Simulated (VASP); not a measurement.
The cell holds one Au (fcc) (100) slab, with vacuum along c, ions free to move until forces fall under 0.03 eV/Å, no reconstruction beyond this cell, dipole correction on.

```xyz
8
Lattice="2.9382 0.0000 0.0000 0.0000 2.9382 0.0000 0.0000 0.0000 31.8980" Properties=species:S:1:pos:R:3 pbc="T T T"
Au     2.9382     1.4691     8.6917
Au     1.4691     0.0000    10.7415
Au     0.0000     1.4691    12.8291
Au     1.4691     2.9382    14.9066
Au     0.0000     1.4691    16.9914
Au     1.4691     2.9382    19.0690
Au     0.0000     1.4691    21.1565
Au     1.4691     2.9382    23.2063
```

Computed with PBE GGA, VASP's PBE PAW potentials (set 64) (plane waves; VASP). Numerical set-up: 400 eV cut-off, 9×9×1 Γ-centred mesh, first-order Methfessel-Paxton smearing of 0.10 eV, potentials Au.

Slab and bulk use different k-meshes, so the surface energy is good to a few per cent at best. Unless said otherwise, spin-orbit coupling is left out, though it shifts the bands of the heavy elements here.

Question: Predict its surface energy, work function, band gap (on the k-mesh).

Answer: 
```
Item                                                         Value
------------------------  ----------------------------------------
surface energy                                           0.80 J/m²
work function                                              5.25 eV
band gap (on the k-mesh)  none (metal, semimetal or under 0.01 eV)
```

Measured: work function 5.22 eV (computed value off by +0.03 eV), as given by Abhirup Patra et al., Proceedings of the National Academy of Sciences (2017), arXiv:1702.08515.

The cell is a thin slab with vacuum, built from Au (fcc): (100) face.
